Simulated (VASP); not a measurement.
# MnO2 (Pyrolusite): energy above the fitted minimum against volume, fitted and tested on a withheld row

System: MnO2 (Pyrolusite), 2 Mn and 4 O in the cell, space group P4_2/mnm. From the study “MnO2 (Pyrolusite): structure and properties in VASP”.

Method: Birch-Murnaghan fit, r2SCAN with rVV10; plane waves and PAW (VASP 6.6.1). Of 5 collinear starts at r2SCAN + rVV10, the lowest ends antiferromagnetic, by a margin too small to settle the order; experiment finds antiferromagnetic order below 92.7 K (arxiv:2401.02109), whose pattern may be longer, canted or incommensurate, which these cells can't show. Semilocal functionals usually underestimate gaps. Only a few collinear orders were tried, on the cell as listed. No search among competing phases was made, and a listed structure need not be the one stable at ambient conditions. All values are for a static lattice at zero temperature.

The table, with one value held back:

| volume (Å³/atom) | energy above the fitted minimum (eV/atom) |
| --- | --- |
| 8.5848 | 0.03223 |
| 8.7675 | 0.01398 |
| 8.9501 | 0.00352 |
| 9.1328 | 0.00005 |
| 9.3155 | 0.00267 |
| 9.4981 | ? |
| 9.6808 | 0.02405 |

**Question.** Choose a law, fit it, and give the withheld energy above the fitted minimum (volume = 9.4981 Å³/atom).

**Law.** Energy against volume follows the Birch–Murnaghan form, which is a polynomial in the Eulerian strain: third order, a cubic in t = (V/9.1328)^(−2/3) − 1. In symbols, E = c0 + c1 t + c2 t² + c3 t³, with energy above the fitted minimum in eV/atom.

**Fit.** Least squares on 6 rows gives c0 = 1.4491e-5, c1 = 0.0226788, c2 = 17.3733 and c3 = 5.90922.

| volume (Å³/atom) | t | computed | fit | computed − fit |
| --- | --- | --- | --- | --- |
| 8.5848 | 0.042115 | 0.03223 | 0.032226 | 0.000004 |
| 8.7675 | 0.027587 | 0.01398 | 0.013986 | -0.000006 |
| 8.9501 | 0.013563 | 0.00352 | 0.003533 | -0.000013 |
| 9.1328 | 0 | 0.00005 | 0.000014 | 0.000036 |
| 9.3155 | -0.013118 | 0.00267 | 0.002693 | -0.000023 |
| 9.6808 | -0.038103 | 0.02405 | 0.024047 | 0.000003 |

The slope vanishes at t = -6.53e-4, so the minimum lies at V = 9.1328 × (1 + t)^(−3/2) = 9.142 Å³/atom. There B = V d²E/dV² = (4/9)(1 + t)² (d²E/dt²) / V = 270 GPa.

**Prediction.** At volume = 9.4981 Å³/atom, t = -0.025807, so the law predicts 0.010899 eV/atom. The computed value is 0.01085 eV/atom, 0.000049 below the prediction. The row lies between fitted rows, so this is an interpolation. The miss is 2.6 times the rms residual of the fit, 0.000018.

Wall times in the study that this comes from, which may hold more runs than are used here (VASP, r2SCAN+rVV10, spin-polarised, MnO2, cutoff 520 eV), all on 8 MPI ranks of Intel Xeon Platinum 8488C (Sapphire Rapids), shared host:

| run | atoms | k-mesh | runs | wall time |
| --- | --- | --- | --- | --- |
| SCF | 6 | 5×5×8 | 10 | 43 to 88 s each |
| SCF | 12 | 5×5×4 | 1 | 3.4 min |
| SCF | 12 | 5×5×5 | 1 | 4.1 min |
| SCF | 12 | 5×5×8 | 1 | 8 min |
| cell relaxation | 6 | 5×5×8 | 2 | 75 s to 5 min each |
| SCF and bands | 6 | 5×5×8 | 1 | 2.6 min |
| SCF and DOS | 6 | 8×8×11 | 1 | 2.6 min |

[Hosts, paths, dates, database ids (printed as entryN), source tags and the programs' standing remarks are cut or masked in the printed files.]

[A measured line is paired with the nearest computed mode of its activity, which favours agreement.]

[In band tables of VASP the shares of atoms and orbitals are scaled to a sum of 1 inside the atoms' spheres.]
